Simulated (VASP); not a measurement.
# CsLi2Br3 (P1) in VASP: single point with PBEsol

Aim: the single point of CsLi2Br3 with PBEsol.

Program: VASP 6.6.1. These are calculated values, not measurements. Logs are shortened: lines on timing, memory, paths and dates and some standing lists are left out, and cuts for length are marked.

### 1 The cell of the first run

The typed cell holds 18 atoms: a = 7.370 Å, b = 7.609 Å, c = 10.974 Å, α = 85.95°, β = 81.61°, γ = 61.03°.

### 2 Single point, PBEsol

INCAR reads:

```
  ALGO = Normal
  EDIFF = 1E-7
  ENCUT = 520
  GGA = PS
  ISIF = 2
  ISMEAR = -1
  LASPH = True
  LCHARG = False
  LREAL = Auto
  LWAVE = False
  NBANDS = 69
  NELM = 100
  PREC = Accurate
  SIGMA = 0.0689
```

KPOINTS reads:

```
k-points
0
Gamma
  4 4 2
```

POSCAR reads:

```
CsLi2Br3
1.0
   -4.6945343284     -5.6816380801      0.0000000000
   -2.3472671642     -2.8408190400      6.6570075402
   -9.3890686569      5.6816380801      0.0000000000
Cs Li Br
3 6 9
Direct
    0.5154316154      0.9655885017      0.4981807009
    0.1428296626      0.0763645924      0.1716439363
    0.8331841404      0.0019947117      0.8191293652
    0.1975070383      0.6293231415      0.4987303663
    0.8807902476      0.6124655144      0.1610012096
    0.4938623331      0.6516122059      0.8500054739
    0.1071085837      0.3831185342      0.8416328064
    0.7914785747      0.3734856181      0.5215621800
    0.4852617559      0.3877460973      0.2058620001
    0.8782796900      0.5453083463      0.6729728617
    0.5674990368      0.5649119492      0.3477801165
    0.2175356945      0.5682037263      0.0249237184
    0.4640711296      0.4208873722      0.6338810582
    0.0944900464      0.4515602004      0.3673324514
    0.7620266187      0.4176101876      0.0057165006
    0.3587359699      0.9852345125      0.8385476498
    0.9968356512      0.0071984843      0.4965672962
    0.6785759639      0.9627073714      0.1238077162
```

Potentials or basis: VASP PAW PBE potentials, release 64 (Cs_sv, Li_sv, Br).

Command:

```
cat potpaw_PBE.64/Cs_sv/POTCAR potpaw_PBE.64/Li_sv/POTCAR potpaw_PBE.64/Br/POTCAR > POTCAR
mpirun -np 1 vasp_std > vasp.out
```

OUTCAR:

```text
EDIFF = 1E-7
   ENCUT = 520
   GGA = PS
   ISIF = 2
   ISMEAR = -1
   LASPH = True
   LREAL = Auto
   NELM = 100
   PREC = Accurate

 ion  position               nearest neighbor table
   1  0.515  0.966  0.498-
   2  0.143  0.076  0.172-
   3  0.833  0.002  0.819-
   4  0.198  0.629  0.499-  13 2.46  14 2.46  17 2.52
   5  0.881  0.612  0.161-  18 2.38  12 2.59
   6  0.494  0.652  0.850-  16 2.23  15 2.67
   7  0.107  0.383  0.842-  10 2.52  16 2.68
   8  0.791  0.373  0.522-  13 2.41  17 2.46  10 2.51  11 2.58
   9  0.485  0.388  0.206-  11 2.44
  10  0.878  0.545  0.673-   8 2.51   7 2.52
  11  0.567  0.565  0.348-   9 2.44   8 2.58
  12  0.218  0.568  0.025-   5 2.59
  13  0.464  0.421  0.634-   8 2.41   4 2.46
  14  0.094  0.452  0.367-   4 2.46
  15  0.762  0.418  0.006-   6 2.67
  16  0.359  0.985  0.839-   6 2.23   7 2.68
  17  0.997  0.007  0.497-   8 2.46   4 2.52
  18  0.679  0.963  0.124-   5 2.38

  LATTYP: Found a base centered monoclinic cell.
 ALAT       =     7.3701875033
 B/A-ratio  =     1.8064689771
 C/A-ratio  =     1.4890145527
 COS(beta)  =    -0.1458443356

  Lattice vectors:

 A1 = (   2.3472671642,   2.8408190401,   6.6570075402)
 A2 = (   2.3472671642,   2.8408190400,  -6.6570075402)
 A3 = (  -9.3890686569,   5.6816380801,   0.0000000000)

Analysis of symmetry for initial positions (statically):
=====================================================================
 Subroutine PRICEL returns:
 Original cell was already a primitive cell.

 Routine SETGRP: Setting up the symmetry group for a
 base centered monoclinic supercell.

 Subroutine GETGRP returns: Found  1 space group operations
 (whereof  1 operations were pure point group operations)
 out of a pool of  4 trial point group operations.

The static configuration has the point symmetry C_1 .

Analysis of symmetry for dynamics (positions and initial velocities):
=====================================================================
 Subroutine PRICEL returns:
 Original cell was already a primitive cell.

 Routine SETGRP: Setting up the symmetry group for a
 base centered monoclinic supercell.

 Subroutine GETGRP returns: Found  1 space group operations
 (whereof  1 operations were pure point group operations)
 out of a pool of  4 trial point group operations.

The dynamic configuration has the point symmetry C_1 .

 Subroutine INISYM returns: Found  1 space group operations
 (whereof  1 operations are pure point group operations),
 and found     1 'primitive' translations

----------------------------------------------------------------------------------------

                                     Primitive cell

  volume of cell :     532.6800

  direct lattice vectors                    reciprocal lattice vectors
    -4.694534328 -5.681638080  0.000000000    -0.071004558 -0.117337053 -0.075108823
    -2.347267164 -2.840819040  6.657007540     0.000000000  0.000000000  0.150217646
    -9.389068657  5.681638080  0.000000000    -0.071004558  0.058668526 -0.000000000

  length of vectors
     7.370187503  7.608920117 10.974316449     0.156368048  0.150217646  0.092106695

  position of ions in fractional coordinates (direct lattice)
     0.515431615  0.965588502  0.498180701
     0.142829663  0.076364592  0.171643936
     0.833184140  0.001994712  0.819129365
     0.197507038  0.629323142  0.498730366
     0.880790248  0.612465514  0.161001210
     0.493862333  0.651612206  0.850005474
[... 10 lines left out ...]
     0.996835651  0.007198484  0.496567296
     0.678575964  0.962707371  0.123807716

  ion indices of the primitive-cell ions
   primitive index   ion index
                 1           1
                 2           2
                 3           3
                 4           4
                 5           5
                 6           6
[... 10 lines left out ...]
                17          17
                18          18

----------------------------------------------------------------------------------------

 KPOINTS: k-points

Automatic generation of k-mesh.
 Grid dimensions read from file:
 generate k-points for:    4    4    2

 Generating k-lattice:

  Cartesian coordinates                     Fractional coordinates (reciprocal lattice)
    -0.017751139 -0.029334263 -0.018777206     0.250000000  0.000000000  0.000000000
     0.000000000  0.000000000  0.037554411     0.000000000  0.250000000  0.000000000
    -0.035502279  0.029334263 -0.000000000     0.000000000  0.000000000  0.500000000

  Length of vectors
     0.039092012  0.037554411  0.046053347

  Shift w.r.t. Gamma in fractional coordinates (k-lattice)
     0.000000000  0.000000000  0.000000000

 Subroutine IBZKPT returns following result:
 ===========================================

 Found     20 irreducible k-points:

 Following reciprocal coordinates:
            Coordinates               Weight
  0.000000  0.000000  0.000000      1.000000
  0.250000  0.000000  0.000000      2.000000
 -0.250000 -0.250000 -0.000000      2.000000
  0.500000  0.000000  0.000000      1.000000
  0.500000  0.500000  0.000000      1.000000
  0.000000  0.250000  0.000000      2.000000
[... 12 lines left out ...]
  0.250000  0.500000  0.500000      2.000000
  0.000000  0.500000  0.500000      1.000000
   k-points           NKPTS =     20   k-points in BZ     NKDIM =     20   number of bands    NBANDS=     69
   number of dos      NEDOS =    301   number of ions     NIONS =     18
   total plane-waves  NPLWV = 282240
   dimension x,y,z NGX =    56 NGY =   60 NGZ =   84
   dimension x,y,z NGXF=   112 NGYF=  120 NGZF=  168
   ions per type =               3   6   9
   NGX,Y,Z   is equivalent  to a cutoff of  12.63, 13.11, 12.72 a.u.
   NGXF,Y,Z  is equivalent  to a cutoff of  25.26, 26.22, 25.45 a.u.
 SYSTEM =  unknown system
   PREC   = accura    normal or accurate (medium, high low for compatibility)
   ISTART =      0    job   : 0-new  1-cont  2-samecut
   ICHARG =      2    charge: 1-file 2-atom 10-const
   ISPIN  =      1    spin polarized calculation?
   LNONCOLLINEAR =      F non collinear calculations
   LSORBIT =      F    spin-orbit coupling
   LASPH  =      T    aspherical Exc in radial PAW
   ENCUT  =  520.0 eV  38.22 Ry    6.18 a.u.  13.70 14.15 20.40*2*pi/ulx,y,z
   NELM   =    100;   NELMIN=  2; NELMDL= -5     # of ELM steps
   EDIFF  = 0.1E-06   stopping-criterion for ELM
   LREAL  =      T    real-space projection
   EDIFFG = 0.1E-05   stopping-criterion for IOM
   NSW    =      0    number of steps for IOM
   IBRION =     -1    ionic relax: 0-MD 1-quasi-New 2-CG
   NFREE  =      0    steps in history (QN), initial steepest desc. (CG)
   ISIF   =      2    stress and relaxation
   ISYM   =      2    0-nonsym 1-usesym 2-fastsym
   POTIM  = 0.5000    time-step for ionic-motion
   TEBEG  =    0.0;   TEEND  =   0.0 temperature during run
   PSTRESS=    0.0 pullay stress
   NELECT =     108.0000    total number of electrons
   NUPDOWN=      -1.0000    fix difference up-down
   EMIN   =  10.00;   EMAX   =-10.00  energy-range for DOS
   EFERMI =   0.00;   METHOD = LEGACY
   ISMEAR =    -1;   SIGMA  =   0.07  broadening in eV -4-tet -1-fermi 0-gaus
   EFERMI_NEDOS =   21; number of points for ismear=-14 and -15
   IALGO  =     38    algorithm
   IMIX   =      4    mixing-type and parameters
     AMIX     =   0.40;   BMIX     =  1.00
     AMIX_MAG =   1.60;   BMIX_MAG =  1.00
  volume/ion in A,a.u.               =      29.59       199.71
  Fermi-wavevector in a.u.,A,eV,Ry     =   0.961747  1.817437 12.584795  0.924956
  Thomas-Fermi vector in A             =   2.091145
   LORBIT       =      0    0 simple, 1 ext, 2 COOP (PROOUT), +10 PAW based schemes
   GGA     = PS    functional components
   LHFCALC =     F    Hartree Fock is set to
   AEXX    =    0.0000 exact exchange contribution
   IVDW    =     0    specifies the selected vdW correction
   LEPSILON=     F    determine dielectric tensor
   LRPA    =     F    only Hartree local field effects (RPA)
 non-spin polarized calculation
  energy-cutoff  :      520.00
  volume of cell :      532.68
 maximum number of plane-waves:     14381
 NGX is ok and might be reduce to    56
   NGX = 27   NGY = 29   NGZ = 41

 number of electron     108.0000006 magnetization

 Free energy of the ion-electron system (eV)
  ---------------------------------------------------
  ext. energy  EPLUGINS =         0.00000000
  ---------------------------------------------------
  free energy    TOTEN  =       -59.52631048 eV

  energy without entropy =      -59.52631048  energy(sigma->0) =      -59.52631048

 E-fermi :   1.2807     XC(G=0):  -7.9497

 val. band max:       -0.3758385972   @ k =   0.0000   0.0000   0.0000
 cond. band min:       3.6070584231   @ k =   0.0000   0.0000   0.0000
 fundamental gap:      3.9828970203
 Fermi energy:         1.2807307434

 k-point     1 :       0.0000    0.0000    0.0000
  band No.  band energies     occupation
      1     -44.7058      2.00000
      2     -44.5940      2.00000
      3     -44.3429      2.00000
      4     -44.1312      2.00000
      5     -43.9686      2.00000
      6     -43.7654      2.00000
[... 58 lines left out ...]
     65       6.3747      0.00000
     66       6.4131      0.00000

 k-point     2 :       0.2500    0.0000    0.0000
  band No.  band energies     occupation
      1     -44.7058      2.00000
      2     -44.5940      2.00000
      3     -44.3429      2.00000
      4     -44.1312      2.00000
      5     -43.9686      2.00000
      6     -43.7654      2.00000
[... 58 lines left out ...]
     65       6.2283      0.00000
     66       6.4040      0.00000

 k-point     3 :      -0.2500   -0.2500   -0.0000
  band No.  band energies     occupation
      1     -44.7058      2.00000
      2     -44.5940      2.00000
      3     -44.3429      2.00000
      4     -44.1312      2.00000
      5     -43.9686      2.00000
      6     -43.7654      2.00000
[... 1162 lines left out ...]
     65       6.0551      0.00000
     66       6.1999      0.00000

 k-point    20 :       0.0000    0.5000    0.5000
  band No.  band energies     occupation
      1     -44.7058      2.00000
      2     -44.5941      2.00000
      3     -44.3430      2.00000
      4     -44.1312      2.00000
      5     -43.9686      2.00000
      6     -43.7654      2.00000
[... 58 lines left out ...]
     65       5.7581      0.00000
     66       5.8201      0.00000
 [bands above 66 left out]

------------------------ aborting loop because EDIFF is reached ----------------------------------------

  FORCE on cell =-STRESS in cart. coord.  units (eV):
  Direction    XX          YY          ZZ          XY          YZ          ZX
  --------------------------------------------------------------------------------------
  -------------------------------------------------------------------------------------
  Total       -1.0750540     -0.7683218      1.5579551     -0.3446703     -0.4068824      0.6004025
  in kB       -3.2335120     -2.3109330      4.6859661     -1.0366881     -1.2238075      1.8058709
  external PRESSURE =      -0.2861597 kB  Pullay stress =       0.0000000 kB

 VOLUME and BASIS-vectors are now :
 -----------------------------------------------------------------------------
  energy-cutoff  :      520.00
  volume of cell :      532.68
      direct lattice vectors                 reciprocal lattice vectors
    -4.694534328 -5.681638080  0.000000000    -0.071004558 -0.117337053 -0.075108823
    -2.347267164 -2.840819040  6.657007540     0.000000000  0.000000000  0.150217646
    -9.389068657  5.681638080  0.000000000    -0.071004558  0.058668526 -0.000000000

 POSITION                                       TOTAL-FORCE (eV/Angst)
 -----------------------------------------------------------------------------------
     -9.36366     -2.84108      6.42793        -0.101596     -0.028727      0.212157
     -2.46134     -0.05323      0.50836         0.011150      0.011994     -0.433583
    -11.60696     -0.08552      0.01328        -0.068552     -0.080437      0.028568
     -7.08701     -0.07635      4.18941         0.026671     -0.025026     -0.013025
     -7.08417     -5.82948      4.07719        -0.036717      0.097196     -0.071053
    -11.82872      0.17236      4.33779        -0.052261      0.055531     -1.049499
[... 10 lines left out ...]
     -9.35888     -2.86279      0.04792         0.022618     -0.065190     -0.267762
     -6.60777     -5.88687      6.40875        -0.348069      0.379049      0.628285
 -----------------------------------------------------------------------------------
    total drift:                                0.013976      0.001290      0.000342

  FREE ENERGIE OF THE ION-ELECTRON SYSTEM (eV)
  ---------------------------------------------------
  free  energy   TOTEN  =       -59.5263104847 eV

  energy  without entropy=      -59.5263104846  energy(sigma->0) =      -59.52631048
```

Run time: 13 min. Hardware: 1 thread of Intel Xeon Platinum 8488C (Sapphire Rapids), shared host; peak memory 0.85 GiB.

What came out:

```yaml
Free_energy: -59.5263 eV
Largest_force: 1.059 eV/Å
Band_gap_on_the_k_mesh: 3.98 eV
```

Forces in eV/Å, atoms in the order of the input:
```
Cs  -0.102 -0.029  0.212
Cs   0.011  0.012 -0.434
Cs  -0.069 -0.080  0.029
Li   0.027 -0.025 -0.013
Li  -0.037  0.097 -0.071
Li  -0.052  0.056 -1.049
Li  -0.116  0.045 -0.081
Li   0.027 -0.317  0.059
Li   0.472 -0.060 -0.066
Br  -0.413  0.167  0.155
Br   0.458 -0.269  0.009
Br   0.287 -0.078 -0.224
Br  -0.488  0.928  0.028
Br   0.292 -0.526 -0.123
Br  -0.138 -0.300  0.163
Br   0.167  0.066  1.044
Br   0.023 -0.065 -0.268
Br  -0.348  0.379  0.628
```

Levels at points of the mesh, in eV from the valence-band top:
| k point | band 52 | band 53 | band 54 | band 55 | band 56 | band 57 |
| --- | --- | --- | --- | --- | --- | --- |
| (0.00, 0.00, 0.00) | -0.34 | -0.14 | 0.00 | 3.98 | 5.23 | 5.47 |
| (0.50, 0.00, 0.00) | -0.36 | -0.21 | -0.16 | 5.12 | 5.26 | 5.61 |
| (0.50, 0.50, 0.00) | -0.27 | -0.23 | -0.15 | 5.05 | 5.46 | 5.64 |
| (0.00, 0.50, 0.00) | -0.27 | -0.22 | -0.15 | 4.88 | 5.15 | 5.34 |
| (0.00, 0.00, 0.50) | -0.20 | -0.11 | -0.06 | 4.62 | 4.71 | 5.06 |
| (0.50, 0.00, 0.50) | -0.41 | -0.39 | -0.14 | 5.19 | 5.38 | 5.58 |
| (0.50, 0.50, 0.50) | -0.41 | -0.22 | -0.17 | 5.25 | 5.41 | 5.58 |
| (0.00, 0.50, 0.50) | -0.23 | -0.20 | -0.18 | 4.96 | 5.31 | 5.38 |

Caveat: the cutoff is under 1.25 times the usual one of these potentials, so pressure, stress and relaxed cells hold a basis-set (Pulay) error; the atoms stand as in a frame of molecular dynamics; the PAW data sets were made with another functional, which shifts forces and pressure a little; spin-orbit coupling is left out, which moves the levels of the heavy elements. A k mesh can miss the band edges.
